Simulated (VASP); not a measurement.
Nb7Rh8 (a cell with a defect): single point with PBE

The system is Nb7Rh8 (a cell with a defect).

```
Nb Rh
1.0
     9.02594    0.00000    0.00000
     0.00000    5.62970    0.00000
     0.00000    0.00000    4.81116
Nb Rh
7 8
Direct
  0.36459 0.00063 0.83607
  0.12417 0.50049 0.19940
  0.37147 0.50063 0.78845
  0.62415 0.00039 0.20972
  0.88390 0.00063 0.83624
  0.62409 0.50041 0.19118
  0.87705 0.50063 0.78848
  0.12423 0.24508 0.67023
  0.36801 0.24683 0.30493
  0.12424 0.75619 0.66999
  0.36801 0.75415 0.30484
  0.62426 0.24534 0.69397
  0.88030 0.24684 0.30501
  0.62427 0.75578 0.69401
  0.88029 0.75415 0.30492
```

```yaml
Program: VASP 6.6.1
Task: single point
Functional: PBE
Potentials_or_basis: VASP PAW PBE potentials, release 64 (Nb_sv, Rh_pv)
Cutoff: 520 eV
k_mesh: 2 × 3 × 3
Occupations: gaussian, width 0.1 eV
Spin: no spin polarisation
```

```json
{
  "Pressure": "2.0 GPa",
  "Largest force": "0.014 eV/Å",
  "Band gap on the k mesh": "none (metal or under the smearing width)"
}
```

Forces in eV/Å, atoms in the order of the input:
```
Nb   0.006 -0.001 -0.006
Nb  -0.001  0.000 -0.014
Nb   0.001  0.000  0.002
Nb  -0.001  0.001 -0.003
Nb  -0.005 -0.001 -0.005
Nb   0.005  0.000  0.003
Nb  -0.003  0.000  0.003
Rh  -0.003  0.000  0.003
Rh   0.007  0.001 -0.001
Rh  -0.002  0.002  0.009
Rh   0.007  0.000 -0.002
Rh   0.000  0.002  0.007
Rh  -0.005 -0.002 -0.001
Rh   0.001 -0.001  0.008
Rh  -0.006  0.000 -0.002
```

Stress tensor (GPa, compression positive):
```
 1.81  0.00  0.00
 0.00  1.43 -0.01
 0.00 -0.01  2.63
```

Levels at points of the mesh, in eV from the Fermi level:
```csv
k point,band 104,band 105,band 106,band 107,band 108,band 109
"(0.00, 0.00, 0.00)",-0.56,-0.49,-0.21,-0.13,0.20,0.25
"(0.50, 0.00, 0.00)",-0.72,-0.68,-0.47,-0.17,0.38,0.59
```

Run time: 9.8 min on 1 thread of AMD EPYC 9R45 96-Core Processor (Zen 5), on a shared host, peak memory 0.4 GiB.

Caveat: the k mesh is coarse (spacing up to 0.44 Å⁻¹), so the values aren't converged.
